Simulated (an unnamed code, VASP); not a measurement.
# Ti31O64 (V_Ti hop (3.8 A)) in two plane-wave programs

Aim: how closely do two programs agree when they are given the same cell, functional and k mesh? The cell is taken from a series of runs on this material, whose earlier steps may have relaxed, scaled, displaced or heated it; both programs get it as it stands.

Method: plane waves, with VASP 6.6.1 beside it; PBEsol, in the unnamed code.

## (1) The starting structure

The cell holds 95 atoms: 31 Ti and 64 O. Its edges and angles: a = 10.660 Å, b = 10.660 Å, c = 9.558 Å, α = 90.0°, β = 90.0°, γ = 90.0°. It derives from TiO2 (TiO2 (I4_1/amd)). Nearest the centre at fractional (0.625, 0.625, 0.500): O80 at 0.77 Å, Ti26 at 1.04 Å, O86 at 2.25 Å, O58 at 2.41 Å, O89 at 2.41 Å, Ti28 at 2.47 Å, O73 at 2.83 Å, O90 at 2.84 Å.

## (2) VASP: single point, PBEsol

With cell and atoms fixed, the geometry can't cause a difference; cores, projectors, grids and the points listed under the comparison can.

Lines of VASP's logs that name or quote its potential files are left out.

Input file INCAR:

```
SYSTEM = Ti31O64
PREC = Accurate
ENCUT = 520
EDIFF = 1E-06
NELM = 120
ISMEAR = -1
SIGMA = 0.01
LREAL = Auto
ALGO = Normal
GGA = PS
NBANDS = 448
LASPH = .TRUE.
LORBIT = 11
LWAVE = .FALSE.
LCHARG = .FALSE.
ISIF = 2
ISYM = 0
GGA_COMPAT = .FALSE.
KPAR = 4
```

Input file POSCAR:

```
Ti31O64
1.0
    7.5375864195      7.5375864195      0.0000000000
   -7.5375864195      7.5375864195      0.0000000000
    0.0000000000      0.0000000000      9.5583074700
Ti O
31 64
Direct
    0.9971869300      0.0049115600      0.9978320800
    0.9996063800      0.2505868100      0.4910123600
[... 5 atom lines left out ...]
    0.3776676900      0.3711504700      0.2514880700
[... 1 atom line left out ...]
    0.0025176500      0.7442953600      0.5038930900
    0.2567541000      0.4987430000      0.5027225300
[... 3 atom lines left out ...]
    0.3680133200      0.6284471400      0.7602001200
    0.3829128500      0.8678200000      0.2677381800
[... 1 atom line left out ...]
    0.5054888300      0.2477797100      0.5040729000
    0.7511735800      0.9935189100      0.5026435700
[... 2 atom lines left out ...]
    0.6273920600      0.3847293900      0.7346579900
[... 1 atom line left out ...]
    0.8752655400      0.3753329500      0.2623233800
[... 1 atom line left out ...]
    0.5699648100      0.6806867700      0.5647775900
[... 1 atom line left out ...]
    0.6268420500      0.6231435400      0.2414092400
    0.6226799100      0.8828202700      0.7605034100
    0.8664698800      0.6235673900      0.7346501000
    0.8793406300      0.8728849100      0.2517862400
[... 3 atom lines left out ...]
    0.3781935000      0.3730590700      0.4586867900
[... 15 atom lines left out ...]
    0.3745518400      0.8764819300      0.4582168100
[... 1 atom line left out ...]
    0.0007825300      0.7506198400      0.7119706300
    0.2400432600      0.5107897900      0.7055458500
    0.2521353500      0.7490596200      0.2104771600
[... 2 atom lines left out ...]
    0.4050956500      0.6159077000      0.5555482200
[... 1 atom line left out ...]
    0.9854237000      0.4953500500      0.7881791300
    0.0014961700      0.7458570900      0.2925814500
    0.2552226000      0.4990324600      0.2927470600
    0.2519526400      0.7568240500      0.7941465100
[... 3 atom lines left out ...]
    0.8796493200      0.3708003200      0.4506487200
    0.5010610500      0.9985758400      0.2100280100
    0.4997912400      0.2500302500      0.7124249600
    0.7403015300      0.0102507900      0.7055193200
[... 2 atom lines left out ...]
    0.6289018800      0.3624586100      0.5465969500
[... 3 atom lines left out ...]
    0.5048652300      0.2490717600      0.2927260500
    0.7518657100      0.9960792000      0.2929668200
    0.7553699400      0.2656141500      0.7883161200
    0.6515717700      0.5987412600      0.4314741000
[... 2 atom lines left out ...]
    0.8775139800      0.8724190500      0.4585431700
    0.5010145700      0.4962593700      0.2062611000
    0.5160166800      0.7347980900      0.7479288100
    0.6999743100      0.5505502900      0.7043287600
    0.7540523200      0.7489431800      0.2059093400
    0.6227959700      0.6268562500      0.0293919500
    0.6349632200      0.8454840200      0.5554138600
    0.8877974600      0.6217474500      0.5464393800
[... 1 atom line left out ...]
    0.4825879200      0.4871269000      0.7959941100
    0.5048823100      0.7449071500      0.2706291300
    0.7532922200      0.4955551800      0.2306833600
    0.7639112500      0.7678586000      0.7960951300
```

Input file KPOINTS:

```
Points of the shifted mesh
8
Reciprocal
 0.2500000000  0.2500000000  0.2500000000 1
 0.2500000000  0.2500000000  0.7500000000 1
 0.2500000000  0.7500000000  0.2500000000 1
 0.2500000000  0.7500000000  0.7500000000 1
 0.7500000000  0.2500000000  0.2500000000 1
 0.7500000000  0.2500000000  0.7500000000 1
 0.7500000000  0.7500000000  0.2500000000 1
 0.7500000000  0.7500000000  0.7500000000 1
```

Potentials, in the order of the species: Ti_sv and O (PBE family, release 64).

Command:

```sh
$ mpirun -np 8 vasp_std
```

Log:

```text
[banner, memory and clock lines left out]
running    8 mpi-ranks, on    1 nodes
[...]
|                                                                             |
|           W    W    AA    RRRRR   N    N  II  N    N   GGGG   !!!           |
|           W    W   A  A   R    R  NN   N  II  NN   N  G    G  !!!           |
|           W    W  A    A  R    R  N N  N  II  N N  N  G       !!!           |
|           W WW W  AAAAAA  RRRRR   N  N N  II  N  N N  G  GGG   !            |
|           WW  WW  A    A  R   R   N   NN  II  N   NN  G    G                |
|           W    W  A    A  R    R  N    N  II  N    N   GGGG   !!!           |
|                                                                             |
|     For optimal performance we recommend to set                             |
|       NCORE = 2 up to number-of-cores-per-socket                            |
|     NCORE specifies how many cores store one orbital (NPAR=cpu/NCORE).      |
|     This setting can greatly improve the performance of VASP for DFT.       |
[...]
|                                                                             |
|     You enforced a specific xc type in the INCAR file but a different       |
|     [... a line on the potential file left out ...]
|     I HOPE YOU KNOW WHAT YOU ARE DOING!                                     |
|                                                                             |

 LDA part: xc-table for (Slater+PW92), standard interpolation
 POSCAR, INCAR and KPOINTS ok, starting setup
[...]
entering main loop
       N       E                     dE             d eps       ncg     rms          rms(c)
DAV:   1     0.129976705086E+05    0.12998E+05   -0.36394E+05  7184   0.198E+03
DAV:   2     0.202137573828E+04   -0.10976E+05   -0.10511E+05  7168   0.633E+02
DAV:   3    -0.800593281455E+03   -0.28220E+04   -0.27268E+04  8584   0.278E+02
DAV:   4    -0.109156760894E+04   -0.29097E+03   -0.28775E+03  9864   0.963E+01
[...]
DAV:  25    -0.873085725638E+03    0.39267E-05   -0.77672E-05  9840   0.182E-02    0.229E-02
DAV:  26    -0.873085725878E+03   -0.24003E-06   -0.19571E-05  9072   0.104E-02    0.167E-02
DAV:  27    -0.873085725566E+03    0.31269E-06   -0.96657E-06  7184   0.571E-03
   1 F= -.87308573E+03 E0= -.87307903E+03  d E =-.133868E-01
```

From OUTCAR (step 2):

```text
  FREE ENERGIE OF THE ION-ELECTRON SYSTEM (eV)
  ---------------------------------------------------
  free  energy   TOTEN  =      -873.0857255656 eV

  energy  without entropy=     -873.0723387526  energy(sigma->0) =     -873.07903216
```

The run ends at a pressure of 0.42 GPa, with forces up to 0.13 eV/Å.

## (3) the unnamed code: single point, PBEsol

The unnamed code runs on its default PAW (the set named soft_2) files.

The same cell, functional, mesh and smearing now go to the unnamed code.

Input file input.yaml:

```yaml
crystal:
  lattice:
    - [7.53758642, 7.53758642, 0.0]
    - [-7.53758642, 7.53758642, 0.0]
    - [0.0, 0.0, 9.55830747]
  atoms:
    - { symbol: Ti, position: [-0.00281307, 0.00491156, -0.00216792] }
    - { symbol: Ti, position: [-0.00039362, 0.25058681, 0.49101236] }
[... 5 atom lines left out ...]
    - { symbol: Ti, position: [0.37766769, 0.37115047, 0.25148807] }
[... 1 atom line left out ...]
    - { symbol: O, position: [0.12310812, 0.38037802, 0.95347395] }
    - { symbol: O, position: [0.37042447, 0.12720029, 0.95914058] }
[... 3 atom lines left out ...]
    - { symbol: O, position: [0.2463455, 0.00414282, 0.70968694] }
    - { symbol: O, position: [0.25226729, 0.24834978, 0.20699172] }
[... 1 atom line left out ...]
    - { symbol: O, position: [0.13006477, 0.37575259, 0.53811037] }
    - { symbol: O, position: [0.37419884, 0.12566559, 0.5452675] }
[... 2 atom lines left out ...]
    - { symbol: O, position: [0.00397402, 0.24643892, 0.28561066] }
[... 1 atom line left out ...]
    - { symbol: O, position: [0.24826461, 0.25589808, 0.79049181] }
[... 1 atom line left out ...]
    - { symbol: Ti, position: [0.00251765, 0.74429536, 0.50389309] }
[... 1 atom line left out ...]
    - { symbol: Ti, position: [0.24773981, 0.75703572, 0.00390939] }
    - { symbol: Ti, position: [0.12889114, 0.62285893, 0.25140816] }
    - { symbol: Ti, position: [0.12107578, 0.87943201, 0.74805364] }
    - { symbol: Ti, position: [0.36801332, 0.62844714, 0.76020012] }
[... 3 atom lines left out ...]
    - { symbol: O, position: [0.37002605, 0.62565585, 0.96447554] }
[... 15 atom lines left out ...]
    - { symbol: Ti, position: [0.75117358, -0.00648109, 0.50264357] }
[... 1 atom line left out ...]
    - { symbol: Ti, position: [0.62792196, 0.12160924, 0.2513663] }
    - { symbol: Ti, position: [0.62739206, 0.38472939, 0.73465799] }
    - { symbol: Ti, position: [0.87292112, 0.13171314, 0.74494331] }
[... 2 atom lines left out ...]
    - { symbol: O, position: [0.62664068, 0.37920977, 0.96109073] }
[... 1 atom line left out ...]
    - { symbol: O, position: [0.87964932, 0.37080032, 0.45064872] }
    - { symbol: O, position: [0.50106105, -0.00142416, 0.21002801] }
    - { symbol: O, position: [0.49979124, 0.25003025, 0.71242496] }
    - { symbol: O, position: [0.74030153, 0.01025079, 0.70551932] }
[... 3 atom lines left out ...]
    - { symbol: O, position: [0.87433338, 0.12090591, 0.53826301] }
    - { symbol: O, position: [0.87607401, 0.37431342, 0.03652999] }
    - { symbol: O, position: [0.49436655, -0.00103688, 0.79380882] }
    - { symbol: O, position: [0.50486523, 0.24907176, 0.29272605] }
[... 2 atom lines left out ...]
    - { symbol: Ti, position: [0.49731409, 0.49681907, -0.00444313] }
[... 3 atom lines left out ...]
    - { symbol: Ti, position: [0.62267991, 0.88282027, 0.76050341] }
    - { symbol: Ti, position: [0.86646988, 0.62356739, 0.7346501] }
    - { symbol: Ti, position: [0.87934063, 0.87288491, 0.25178624] }
    - { symbol: O, position: [0.65157177, 0.59874126, 0.4314741] }
[... 2 atom lines left out ...]
    - { symbol: O, position: [0.87751398, 0.87241905, 0.45854317] }
    - { symbol: O, position: [0.50101457, 0.49625937, 0.2062611] }
    - { symbol: O, position: [0.51601668, 0.73479809, 0.74792881] }
    - { symbol: O, position: [0.69997431, 0.55055029, 0.70432876] }
    - { symbol: O, position: [0.75405232, 0.74894318, 0.20590934] }
    - { symbol: O, position: [0.62279597, 0.62685625, 0.02939195] }
    - { symbol: O, position: [0.63496322, 0.84548402, 0.55541386] }
    - { symbol: O, position: [0.88779746, 0.62174745, 0.54643938] }
[... 1 atom line left out ...]
    - { symbol: O, position: [0.48258792, 0.4871269, 0.79599411] }
    - { symbol: O, position: [0.50488231, 0.74490715, 0.27062913] }
    - { symbol: O, position: [0.75329222, 0.49555518, 0.23068336] }
    - { symbol: O, position: [0.76391125, 0.7678586, 0.79609513] }
basis:
  ecutwfc: 420
  xc_grid: 2
hamiltonian:
  xc: pbesol
kpoints:
  mp_grid: { grid: [2, 2, 2], shift: [0.5, 0.5, 0.5] }
scf:
  occupations: { method: fermi_dirac, width: 0.01 }
  max_iter: 120
output:
  forces: true
  eigenvalues: true
checkpoint:
  write: "../q0.top.mesh.run"
  compress: false
  write_wavefunctions: false
  write_every: 100000
```

Command:

```sh
$ dft run input.yaml --threads 32 --pin off --max-ram 84787MiB --backend cuda --events-out ev --progress --plain --runs-dir out --max-vram 78GiB
```

Log:

```text
Engine: dft, aarch64-unknown-linux-gnu
[...]
Pseudopotential: Ti, paw, valence charge 12, recommended cutoff 420 eV (normal), Ti.paw
Pseudopotential: O, paw, valence charge 6, recommended cutoff 420 eV (normal), O.paw
Functional definition: PBEsol
[...]
Crystal: 95 atoms, lattice volume = 1086.114 Å³
Basis set: ecut = 420 eV, 21163 PW (Γ), exchange–correlation on 144×144×128 points (8 copies of the dense FFT grid, shifted against one another)
Bands: 473, of which v1, the nominal top of the filled ones, is band 378 counted from 1 (377 counted from 0)
[...]
Space group: P1 (ITA 1), of the structure as read, at distance tolerance 1.0e-4 Å
k-points: 4 of 8 (time reversal used)
[...]
SCF iter   2: F=—  HF=-112708.306317 eV  |F-HF|=—  |Δ(HF+E_count)|=    2.41e0  Δρ=4.82e-2  dr2=3.06e1  ethr=1.77e-3  ⟨swp⟩=3.0  Hψ=3488  notcnv=0  defer=352
preconditioner: auto → LDOS  [metal: Δε(μ)=0.016 eV  Ē_g=9.766 eV  σ=0.010 eV  W_gap=0.36  n_scr=306 (ndim 8)  ℏωp=25.4 eV  f_vac=0.097  D(μ)=43.62/eV (n_scr^D=348)  β→1.0]
[...]
automatic band count: iteration 4 solves 438 bands in place of 473: the levels show a gap, and the empty bands left out lie too high to hold charge; the band table lists the bands solved (type scf.n_e [...]
[...]
automatic band count: iteration 6 solves 473 bands in place of 438: the levels no longer show a gap clear of their residuals, so the SCF keeps every band
[...]
SCF iter   8: F=—  HF=-112703.796045 eV  |F-HF|=—  |Δ(HF+E_count)|=   1.18e-2  Δρ=1.59e-2  dr2=4.19e0  ethr=4.51e-4  ⟨swp⟩=2.0  Hψ=1564  notcnv=0  defer=350
SCF iter   9: F=—  HF=-112703.755865 eV  |F-HF|=—  |Δ(HF+E_count)|=   4.02e-2  Δρ=1.21e-2  dr2=2.70e0  ethr=4.51e-4  ⟨swp⟩=2.2  Hψ=1563  notcnv=0  defer=350
[...]
SCF 1 converged in 33 iterations: F = -112703.653105 eV  dr2 = 6.68e-8
[...]
SCF converged after 33 iterations
[...]
```

Run time: 4.4 s. Hardware: 1 × NVIDIA GB200 (shared by up to 2 runs) with 32 threads of Arm Neoverse V2, shared host; peak memory 1.2 GiB.

## (4) Side by side

Known differences besides the potentials themselves: the cutoff is 420 eV in the unnamed code and 520 eV in VASP (PREC = Accurate, projectors in real space); the unnamed code makes its cores anew for this functional, VASP keeps those of its PBE data sets. Total energies have different zeros and are not compared.

Compared:

| quantity | unnamed code | VASP | difference |
| --- | --- | --- | --- |
| gap on the k mesh (eV) | 0.024 | 0.024 | 0.000 |

Forces on 8 of the 95 atoms, those with the largest forces and the largest differences (eV/Å; atoms numbered as in POSCAR):

| atom | unnamed code x, y, z | VASP x, y, z |
| --- | --- | --- |
| Ti1 | 0.006, 0.002, 0.090 | 0.009, -0.002, 0.093 |
| Ti3 | 0.051, 0.090, 0.026 | -0.007, 0.094, 0.043 |
| Ti5 | -0.079, 0.002, -0.070 | -0.080, -0.004, -0.084 |
| Ti23 | -0.069, -0.042, 0.038 | -0.070, -0.051, 0.042 |
| Ti31 | 0.014, 0.018, -0.101 | 0.008, 0.016, -0.102 |
| O51 | -0.029, -0.009, 0.025 | 0.062, -0.013, 0.100 |
| O67 | 0.043, 0.007, -0.010 | -0.040, 0.006, 0.076 |
| O90 | 0.009, 0.018, -0.029 | 0.024, -0.063, -0.112 |

The forces differ by 22 meV/Å r.m.s., which is 67.5 % of the r.m.s. force of 0.033 eV/Å (both taken over all components). A gap on the mesh is an upper bound, since the band edges may lie between its points.

## (5) What came out

```yaml
r_m_s_force_difference_single_point_pbesol: 22 meV/Å
```

In words: The r.m.s. force difference is 22 meV/Å (single point, PBEsol), beyond the 12 meV/Å picked in this series as the mark of a large difference. What causes the difference of the single point, PBEsol pair stays open here. Such differences can come from data sets, numerical settings and the points named under the comparisons, not from the functional's error against experiment.

[Lines on the potential files, build, host, timing and source positions are cut from VASP's logs without a mark.]

[Logs are printed without paths, hosts, clocks, repeated set-up lines and the standing remarks that a program may print on its own settings, such as how far it seeks lower states.]

[Hosts, paths, dates, database ids (printed as entryN), source tags and the programs' standing remarks are cut or masked in the printed files.]

[VASP runs that did not converge can be left out without a line of their own.]
